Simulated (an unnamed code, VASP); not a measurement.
**NbB2: VASP beside the unnamed code**

Wanted: the spread between two codes on one cell, functional and k mesh.

Main program and level: unnamed code; plane waves, with VASP 6.6.1 beside it; relaxation of cell and atoms at r2SCAN.

## 1. Set-up

Symmetry: P6/mmm, No. 191, hexagonal system. The conventional cell has a = 3.110 Å, b = 3.110 Å, c = 3.270 Å, α = 90.00°, β = 90.00°, γ = 120.00°. Nearest to Nb lie 12 B at 2.43 Å. B has 3 B at 1.80 Å and 6 Nb at 2.43 Å nearest. Farther neighbours are not listed.

Structure file:

```xyz
3
Lattice="3.1100 0.0000 0.0000 -1.5550 2.6933 0.0000 0.0000 0.0000 3.2700" Properties=species:S:1:pos:R:3 pbc="T T T"
Nb    0.0000    0.0000    0.0000
B     0.0000    1.7956    1.6350
B     1.5550    0.8978    1.6350
```

## 2. VASP: relaxation of cell and atoms, r2SCAN

The relaxed volume is the usual yardstick between codes: its relative difference is about their pressure difference at one cell divided by the bulk modulus.

Lines of VASP's logs that name or quote its potential files are left out.

Input file INCAR:

```
SYSTEM = NbB2
PREC = Accurate
ENCUT = 520
EDIFF = 1E-06
NELM = 100
ISMEAR = -1
SIGMA = 0.05
LREAL = .FALSE.
ALGO = Normal
METAGGA = R2SCAN
LASPH = .TRUE.
NBANDS = 15
LORBIT = 11
LWAVE = .FALSE.
LCHARG = .FALSE.
KPAR = 4
IBRION = 2
NSW = 60
ISIF = 3
EDIFFG = -0.01
```

Input file POSCAR:

```
NbB2
1.0
    3.1100000000      0.0000000000      0.0000000000
   -1.5550000000      2.6933390058      0.0000000000
    0.0000000000      0.0000000000      3.2700000000
Nb B
1 2
Direct
    0.0000000000      0.0000000000      0.0000000000
    0.3333333333      0.6666666667      0.5000000000
    0.6666666667      0.3333333333      0.5000000000
```

Input file KPOINTS:

```
Automatic mesh
0
Gamma
7 7 6
0 0 0
```

PAW data sets: Nb_sv and B (PBE family, release 64).

Started as:

```console
mpirun -np 4 vasp_std
```

Numbers of over 12 decimals in the logs are rounded to 6 here.

Log:

```text
[banner, memory and clock lines left out]
running    4 mpi-ranks, on    1 nodes
 distrk:  each k-point on    1 cores,    4 groups
 distr:  one band on    1 cores,    1 groups

 POSCAR found type information on POSCAR NbB
 POSCAR found :  2 types and       3 ions
|                                                                             |
|               ----> ADVICE to this user running VASP <----                  |
|                                                                             |
|     You enforced a specific xc type in the INCAR file but a different       |
|     [... a line on the potential file left out ...]
|     I HOPE YOU KNOW WHAT YOU ARE DOING!                                     |
|                                                                             |

 LDA part: xc-table for (None), standard interpolation
 POSCAR, INCAR and KPOINTS ok, starting setup
 FFT: planning ... GRIDC
 FFT: planning ... GRID_SOFT
 FFT: planning ... GRID
 WAVECAR not read
 entering main loop
       N       E                     dE             d eps       ncg     rms          rms(c)
DAV:   1     0.122024967800E+03    0.12202E+03   -0.10165E+04   960   0.128E+03
DAV:   2    -0.441992412259E+02   -0.16622E+03   -0.16135E+03  1184   0.433E+02
DAV:   3    -0.509366521584E+02   -0.67374E+01   -0.65954E+01  1610   0.720E+01
DAV:   4    -0.510983110545E+02   -0.16166E+00   -0.16130E+00  1190   0.108E+01
DAV:   5    -0.511055752911E+02   -0.72642E-02   -0.72618E-02  1590   0.190E+00    0.139E+01
DAV:   6    -0.416909621386E+02    0.94146E+01   -0.10690E+01  1550   0.343E+01    0.260E+00
DAV:   7    -0.417514678908E+02   -0.60506E-01   -0.31084E-01  1115   0.509E+00    0.145E+00
DAV:   8    -0.417666794381E+02   -0.15212E-01   -0.36755E-02  1626   0.197E+00    0.275E-01
DAV:   9    -0.417673260354E+02   -0.64660E-03   -0.34731E-03  1448   0.570E-01    0.118E-01
DAV:  10    -0.417673400561E+02   -0.14021E-04   -0.33734E-04  1237   0.206E-01    0.320E-02
DAV:  11    -0.417673434756E+02   -0.34194E-05   -0.17380E-05  1427   0.391E-02    0.167E-02
DAV:  12    -0.417673432512E+02    0.22439E-06   -0.33351E-06  1139   0.197E-02
   1 F= -.41767343E+02 E0= -.41761511E+02  d E =-.417673E+02
[...]
2 F= -.41774395E+02 E0= -.41768740E+02  d E =-.705223E-02
[...]
3 F= -.41776540E+02 E0= -.41770865E+02  d E =-.919712E-02
[...]
4 F= -.41780221E+02 E0= -.41774757E+02  d E =-.368033E-02
 trial-energy change:   -0.003680  1 .order   -0.003528   -0.009153    0.002098
 step:   0.7709(harm=  0.7600)  dis= 0.00000  next Energy=   -41.780403 (dE=-0.386E-02)
 bond charge predicted
       N       E                     dE             d eps       ncg     rms          rms(c)
DAV:   1    -0.417809307973E+02   -0.71031E-03   -0.33386E-02  1121   0.203E+00    0.152E-01
DAV:   2    -0.417804889117E+02    0.44189E-03   -0.17728E-03  1282   0.445E-01    0.714E-02
DAV:   3    -0.417804031108E+02    0.85801E-04   -0.29536E-04  1458   0.162E-01    0.253E-02
DAV:   4    -0.417804047641E+02   -0.16534E-05   -0.27679E-05  1555   0.426E-02    0.112E-02
DAV:   5    -0.417804045423E+02    0.22187E-06   -0.34173E-06  1372   0.157E-02
   5 F= -.41780405E+02 E0= -.41774931E+02  d E =-.386417E-02
 curvature:  -0.51 expect dE=-0.878E-05 dE for cont linesearch -0.340E-08
 trial: gam=-0.01875 g(F)=  0.133E-48 g(S)=  0.172E-04 ort =-0.938E-05 (trialstep = 0.901E+00)
 search vector abs. value=  0.222E-04
 reached required accuracy - stopping structural energy minimisation
```

From OUTCAR (step 2):

```text
ion  position               nearest neighbor table
   1  0.000  0.000  0.000-   2 2.43   3 2.43   2 2.43   3 2.43   3 2.43   3 2.43   2 2.43   2 2.43
                             3 2.43   3 2.43   2 2.43   2 2.43
   2  0.333  0.667  0.500-   3 1.80   3 1.80   3 1.80   1 2.43   1 2.43   1 2.43   1 2.43   1 2.43
                             1 2.43
   3  0.667  0.333  0.500-   2 1.80   2 1.80   2 1.80   1 2.43   1 2.43   1 2.43   1 2.43   1 2.43
                             1 2.43

  LATTYP: Found a hexagonal cell.
 ALAT       =     3.1100000000
 C/A-ratio  =     1.0514469453

 Subroutine GETGRP returns: Found 24 space group operations
 (whereof 24 operations were pure point group operations)

The static configuration has the point symmetry D_6h.

 Found     32 irreducible k-points:

   k-points           NKPTS =     32   k-points in BZ     NKDIM =     32   number of bands    NBANDS=     15

   dimension x,y,z NGX =    24 NGY =   24 NGZ =   24
   dimension x,y,z NGXF=    48 NGYF=   48 NGZF=   48

   ENCUT  =  520.0 eV  38.22 Ry    6.18 a.u.   5.78  5.78  6.08*2*pi/ulx,y,z

   NELECT =      19.0000    total number of electrons

 k-points in reciprocal lattice and weights: Automatic mesh
   0.00000000  0.00000000  0.00000000       0.003
   0.14285714 -0.00000000  0.00000000       0.020
   0.28571429 -0.00000000  0.00000000       0.020
   0.42857143 -0.00000000  0.00000000       0.020
   0.14285714  0.14285714  0.00000000       0.020
   0.28571429  0.14285714  0.00000000       0.041
   0.42857143  0.14285714  0.00000000       0.020
   0.28571429  0.28571429  0.00000000       0.020
   0.00000000  0.00000000  0.16666667       0.007
[...]
0.42857143  0.14285714  0.50000000       0.020
   0.28571429  0.28571429  0.50000000       0.020

 average (electrostatic) potential at core
       1 -82.1637       2 -22.1140       3 -22.1140

 E-fermi :  12.8003

 k-point     1 :       0.0000    0.0000    0.0000
  band No.  band energies     occupation
    ...
      5      -2.6368      2.00000
      6       8.1524      2.00000
      7       8.1524      2.00000
      8       8.1756      2.00000
      9       9.1137      2.00000
     10      13.9480      0.00000
     11      13.9480      0.00000
     12      15.8624      0.00000
     13      15.8624      0.00000
     14      17.1228      0.00000
    ...

 k-point     2 :       0.1429   -0.0000    0.0000
  band No.  band energies     occupation
    ...
      5      -2.1997      2.00000
      6       7.0867      2.00000
      7       8.2407      2.00000
      8       8.4792      2.00000
      9       8.5312      2.00000
     10      13.7376      0.00000
     11      14.2002      0.00000
     12      14.7279      0.00000
     13      14.7994      0.00000
     14      18.2946      0.00000
    ...

 k-point     3 :       0.2857   -0.0000    0.0000
  band No.  band energies     occupation
    ...
      5      -1.0021      2.00000
      6       5.0174      2.00000
      7       7.6438      2.00000
      8       8.2701      2.00000
      9       8.6120      2.00000
     10      13.3069      0.00008
     11      13.6652      0.00000
     12      14.5354      0.00000
     13      15.2351      0.00000
     14      18.8431      0.00000
    ...

  Total       -0.0144750     -0.0144750     -0.0255039      0.0000000      0.0000000      0.0000000
  in kB       -0.8365790     -0.8365790     -1.4739924      0.0000000      0.0000000      0.0000000
  external PRESSURE =      -1.0490501 kB  Pullay stress =       0.0000000 kB

  energy-cutoff  :      520.00
  volume of cell :       27.72
      direct lattice vectors                 reciprocal lattice vectors
     3.095980170  0.000000000  0.000000000     0.322999485  0.186483840 -0.000000000
    -1.547990085  2.681197477  0.000000000    -0.000000000  0.372967679 -0.000000000
     0.000000000  0.000000000  3.339600893     0.000000000 -0.000000000  0.299436978

 POSITION                                       TOTAL-FORCE (eV/Angst)
 -----------------------------------------------------------------------------------
      0.00000      0.00000      0.00000         0.000000     -0.000000      0.000000
     -0.00000      1.78746      1.66980        -0.000000     -0.000000     -0.000000
      1.54799      0.89373      1.66980         0.000000      0.000000      0.000000
 -----------------------------------------------------------------------------------
    total drift:                               -0.000000      0.000000      0.000000

  FREE ENERGIE OF THE ION-ELECTRON SYSTEM (eV)
  ---------------------------------------------------
  free  energy   TOTEN  =       -41.7804045423 eV

  energy  without entropy=      -41.7694583825  energy(sigma->0) =      -41.77493146

 reached required accuracy - stopping structural energy minimisation

 total charge
# of ion       s       p       d       tot
------------------------------------------
    1        2.148   6.053   2.530  10.731
    2        0.680   1.293   0.000   1.973
    3        0.680   1.293   0.000   1.973
--------------------------------------------------
tot          3.508   8.639   2.530  14.677

[... 3 further parts left out ...]
```

The k-mesh is coarse for a metal. The run keeps the 24 symmetry operations of its start, so it cannot find a distortion of lower symmetry.

## 3. The unnamed code: relaxation of cell and atoms, r2SCAN

The unnamed code runs on its default PAW (the set named soft_2) files.

The same cell, functional, mesh and smearing now go to the unnamed code, which takes its cutoff from its data sets.

Input file input.yaml:

```yaml
crystal:
  lattice:
    - [3.11, 0.0, 0.0]
    - [-1.555, 2.6933390058, 0.0]
    - [0.0, 0.0, 3.27]
  atoms:
    - { symbol: Nb, position: [0.0, 0.0, 0.0] }
    - { symbol: B, position: [0.3333333333, 0.6666666667, 0.5] }
    - { symbol: B, position: [0.6666666667, 0.3333333333, 0.5] }
hamiltonian:
  xc: r2scan
  pseudopotentials: { kind: paw }
kpoints:
  mp_grid: { grid: [7, 7, 6] }
scf:
  occupations: { method: fermi_dirac, width: 0.05 }
relax:
  f_tol: 0.01
  max_steps: 60
  cell: { stress_tol: 0.05 }
output:
  forces: true
  stress: true
  write_density: true
  write_potential: true
  elf: true
  volumetric_format: npy
```

Started as:

```console
dft run input.yaml --threads 4 --pin off --max-ram 9216MiB --backend cpu --events-out ev --progress --plain --runs-dir out
```

Log:

```text
Engine: dft, aarch64-unknown-linux-gnu
Pseudopotentials: kind: paw
Pseudopotential: Nb, paw, valence charge 13, recommended cutoff 500 eV (meta_gga), Nb.paw
Pseudopotential: B, paw, valence charge 3, recommended cutoff 500 eV (meta_gga), B.paw
Functional definition: r2SCAN
  parameter k0 = 0.174
  parameter k1 = 0.065
  parameter a1 = 4.9479
  exchange = r2scan_x(k0 = k0, k1 = k1, a1 = a1)
  correlation = r2scan_c
Crystal: 3 atoms, lattice volume = 27.390 Å³
Basis set: ecut = 500 eV, 719 PW (Γ), exchange–correlation on 96×96×96 points (64 copies of the dense FFT grid, shifted against one another)
Bands: 14, of which v1, the nominal top of the filled ones, is band 10 counted from 1 (9 counted from 0)
Symmetry: 24 space group operations
Space group: P6/mmm (ITA 191), of the structure as read, at distance tolerance 3.0e-5 Å
k-points: 32 of 294
Non-local potential: Nb, projectors of the file, l = 0: 3, l = 1: 2, l = 2: 2, l = 3: 1
Non-local potential: B, projectors of the file, l = 0: 2, l = 1: 2, l = 2: 1
PAW form: soft (Blöchl's): semilocal exchange-correlation on the pseudo side does not see the compensation charge
PAW frozen core: Nb, regenerated for the run's functional (the file was generated under x = pbe(κ = 0.804, μ = 0.219515), c = pbe(β = 0.066725))
PAW frozen core: B, regenerated for the run's functional (the file was generated under x = pbe(κ = 0.804, μ = 0.219515), c = pbe(β = 0.066725))
PAW one-centre angular grid: Nb, 590 points (default); XC on 160 Gauss nodes
PAW one-centre angular grid: B, 302 points (default); XC on 160 Gauss nodes
Initial density: superposition of atomic densities (neutral atoms: chi_scale 0, normalization atom), corrected by the library's trained network
Initial wavefunctions: pseudopotential atomic-orbital guess
Functional: x = r2scan, c = r2scan; τ floored in thin density (d = 2e-4 eV/Å³)
SCF iter   1: F=—  HF=-4878.932447 eV  |F-HF|=—  |Δ(HF+E_count)|=         —  Δρ=7.42e-3  dr2=7.24e-3  dr2_τ=2.73e-1  ethr=1.77e-3  ⟨swp⟩=6.0  Hψ=2581  notcnv=0
preconditioner: auto → none  [metal: Δε(μ)=0.073 eV  Ē_g=10.041 eV  σ=0.050 eV  W_gap=0.33  n_scr=8 (ndim 8)  ℏωp=23.5 eV  f_vac=0.000  D(μ)=1.37/eV (n_scr^D=8)  sad-step TF]
SCF iter   2: F=—  HF=-4878.971875 eV  |F-HF|=—  |Δ(HF+E_count)|=   3.94e-2  Δρ=4.95e-3  dr2=3.03e-3  dr2_τ=1.52e-4  ethr=3.81e-5  ⟨swp⟩=2.0  Hψ=1040  notcnv=0  defer=5
SCF iter   3: F=—  HF=-4878.972295 eV  |F-HF|=—  |Δ(HF+E_count)|=   4.21e-4  Δρ=2.21e-3  dr2=2.56e-3  dr2_τ=1.90e-4  ethr=1.60e-5  ⟨swp⟩=2.1  Hψ=706  notcnv=0  defer=5
SCF iter   4: F=—  HF=-4878.971638 eV  |F-HF|=—  |Δ(HF+E_count)|=   6.57e-4  Δρ=5.67e-4  dr2=5.61e-5  dr2_τ=1.36e-5  ethr=1.35e-5  ⟨swp⟩=2.2  Hψ=619  notcnv=0  defer=5
SCF iter   5: F=—  HF=-4878.971646 eV  |F-HF|=—  |Δ(HF+E_count)|=   7.67e-6  Δρ=1.25e-4  dr2=2.49e-6  dr2_τ=3.72e-7  ethr=2.95e-7  ⟨swp⟩=2.1  Hψ=659  notcnv=0  defer=5
SCF iter   6: F=-4878.971647 eV  HF=-4878.971647 eV  |F-HF|=1.21e-8  |Δ(HF+E_count)|=   1.23e-6  Δρ=2.40e-5  dr2=7.00e-8  dr2_τ=2.42e-8  ethr=5.26e-10  ⟨swp⟩=6.4  Hψ=2771  notcnv=0
SCF 1 converged in 6 iterations: F = -4878.971647 eV  dr2 = 7.00e-8
  greatest PAW one-centre occupation: 1.000 electrons in one spin orbital (limit 2), on the Nb atom at site 0 (counted from 0), in its partial waves of l = 0
relax step   1: F+E_penalty+E_count = -4878.97164707 eV  Δ(F+E_penalty+E_count) = +0.000e0 eV  max|allowed force component| = 2.159e-16 eV/Å  Δτ_max = 0.0000 Å  P = +3.274 GPa  Ω = 27.390 Å³  (6 SCF iters, dr2 threshold 1.00e-7 eV, accepted)
[...]
relax step   2: F+E_penalty+E_count = -4878.98443742 eV  Δ(F+E_penalty+E_count) = -1.279e-2 eV  max|allowed force component| = 2.529e-16 eV/Å  Δτ_max = 0.0000 Å  P = -1.691 GPa  Ω = 27.893 Å³  energy of the carried Pulay correction = -2.330e-4 eV  (6 SCF iters, dr2 threshold 3.00e-7 eV, accepted)
[...]
relax step   3: F+E_penalty+E_count = -4878.98541318 eV  Δ(F+E_penalty+E_count) = -9.758e-4 eV  max|allowed force component| = 1.542e-16 eV/Å  Δτ_max = 0.0000 Å  P = -0.110 GPa  Ω = 27.739 Å³  energy of the carried Pulay correction = -1.633e-4 eV  (5 SCF iters, dr2 threshold 3.00e-7 eV, accepted)
[...]
relax step   4: F+E_penalty+E_count = -4878.98542153 eV  Δ(F+E_penalty+E_count) = -8.344e-6 eV  max|allowed force component| = 8.142e-16 eV/Å  Δτ_max = 0.0000 Å  P = +0.001 GPa  Ω = 27.728 Å³  energy of the carried Pulay correction = -1.586e-4 eV  (3 SCF iters, dr2 threshold 3.52e-8 eV, accepted)
[...]
relax step   5: F+E_penalty+E_count = -4878.98561285 eV  Δ(F+E_penalty+E_count) = -1.913e-4 eV  max|allowed force component| = 7.957e-16 eV/Å  Δτ_max = 0.0000 Å  P = +0.008 GPa  Ω = 27.728 Å³  stress off target by 1.70e-2 GPa  SCF on the basis re-selected at this cell (its energy is not comparable with the rows above)  (5 SCF iters)
basis re-selected at this cell: Δ(F+E_penalty+E_count) = -1.913e-4 eV, ΔP = +0.007 GPa vs the last step (what re-selecting the basis moved, of the pressure what is left beyond the Pulay correction that the steps carried, after the strain that the cell walked since its last selection, with what the two solves' SCF thresholds leave and, on support functions, any second-order correction that the steps lacked; it is no measure of the basis error at this ecutwfc). The dense FFT grid was sized anew with the basis: this SCF ran on 24×24×25 points, the steps before it on 24×24×24, so part of this shift can come from that change (see relax.cell in the input reference). [rest of the remark cut]
SCF converged after 5 iterations
Free energy (F): -4878.985613 eV
Harris-Foulkes:  -4878.985613 eV  (|F-HF|=5.00e-11)
Internal energy: -4878.974599 eV  (E = F + TS)
E sigma→0 (E₀):  -4878.980106 eV
Entropy (-TS):   -0.011014 eV (-3.671 meV/atom)
Fermi energy:    18.720018 eV
--- Per-component energies (eV) ---
  E_band       = -33.137898
  E_kinetic    = 496.034085
  E_local      = -705.979596  (includes V_loc(G=0)·N_el)
  E_nonlocal   = 139.703078
  E_hartree    = 227.208848
  E_xc         = -235.034565
  E_vxc        = -322.806220  (∫ρ·V_xc dr)
  E_paw        = -3250.030792  (= ΣΔE_a)
  E_vpaw       = -113.268688  (= ΣTr[D̂ρ^β])
  E_aug_tail   = 0.000002  (compensation charges beyond the density's cutoff)
  E_vtau       = 18.761744  (kinetic-family band-sum trace: ∫τ·v_τ [+ j·A + Jᵃ·Aᵃ] dr)
  E_ewald      = -1550.646344
  E_core_change = -0.229315  (= ΣΔE_core)
  E_smearing   = -0.011014  (= −TS)
  E_closure    = -0.000000  (closes the sum)
  Σ components = -4878.985613   (vs F -4878.985613, Δ=0.00e0)
--- Forces (eV/Å), atoms counted from 1 ---
  atom   1  Nb     0.00000000     0.00000000     0.00000000
  atom   2  B     -0.00000000    -0.00000000    -0.00000000
  atom   3  B      0.00000000     0.00000000     0.00000000
  max |Σ_I F_I| component: 3.70e-17 eV/Å
--- Stress (GPa, compression-positive) ---
        0.002780       0.000000       0.000000
       -0.000000       0.002780      -0.000000
       -0.000000      -0.000000       0.017050
  P = ⅓ Tr σ = 0.0075 GPa (0.075 kbar)
--- Band table (eV; the first three rows and the last of 32) ---
  k-point 0: bands = [... 6 lower, 14.0740, 14.0957, 15.0321, 19.8729, 19.8729, 21.7747, 21.7747, 23.0426]
  k-point 1: bands = [... 6 lower, 14.3955, 14.3955, 16.4078, 18.6130, 18.6130, 20.8440, 20.8440, 23.0595]
  k-point 2: bands = [... 6 lower, 15.3340, 15.3340, 17.2677, 17.2677, 18.1460, 18.9191, 18.9191, 23.0954]
  k-point 31: bands = [... 6 lower, 11.9857, 13.8281, 13.8355, 20.7588, 22.7195, 22.7428, 23.6199, 24.8115]
--- Relaxed structure (4 steps of the walk, 4 accepted, 1 SCFs on fresh bases) ---
  F+E_penalty+E_count = -4878.98561285 eV   max|allowed force component| = 7.957e-16 eV/Å   (the final SCF, on the basis selected at the relaxed cell)
  cell:  # Å, volume = 27.7283 Å³
    - [3.095807, 0.0, 0]
    - [-1.547904, 2.681048, 0]
    - [0, 0, 3.340761]
  atoms:
    - { symbol: Nb, position: [0, 0, 0.0] }
    - { symbol: B, position: [0.333333, 0.666667, 0.500000] }
    - { symbol: B, position: [0.666667, 0.333333, 0.500000] }
```

Elapsed: 2.8 s, on 4 threads of Arm Neoverse V2, shared host; peak memory 0.38 GiB; 8.4 s of CPU time.

## 4. Differences

Known differences besides the potentials themselves: VASP keeps PBE cores, the unnamed code makes them for the functional; both relaxations stop at a tolerance, which leaves soft axes loose, and VASP keeps its plane-wave basis; the cutoff is 500 eV in the unnamed code and 520 eV in VASP; the unnamed code adds a Pulay correction to the stress that steers its cell, VASP none. Total energies have different zeros and are not compared.

Both answers:

```csv
quantity,unnamed code,VASP,difference
volume (Å³),27.73,27.72,+0.02 %
"edge a after relaxation, in the typed setting (Å)",3.096,3.096,-0.01 %
"edge c after relaxation, in the typed setting (Å)",3.341,3.340,+0.04 %
```

The walks stopped with 0.01 GPa left in the unnamed code and -0.10 GPa in VASP; each walk ends within a tolerance, so the volume difference is uncertain by about these residues over the bulk modulus, most in soft cells.

## 5. Summary of results

- difference in edge c after relaxation, in the typed setting (relaxation of cell and atoms, r2SCAN): 0.036 %

**Reading.** The difference in edge c after relaxation, in the typed setting is 0.036 % (relaxation of cell and atoms, r2SCAN), within the 1.2 % picked in this series as the mark of a large difference, as far as the stopping tolerances let one tell. Such differences can come from data sets, numerical settings and the points named under the comparisons, not from the functional's error against experiment.

[Lines on the potential files, build, host, timing and source positions are cut from VASP's logs without a mark.]

[Logs are printed without paths, hosts, clocks, repeated set-up lines and the standing remarks that a program may print on its own settings, such as how far it seeks lower states.]

[Hosts, paths, dates, database ids (printed as entryN), source tags and the programs' standing remarks are cut or masked in the printed files.]
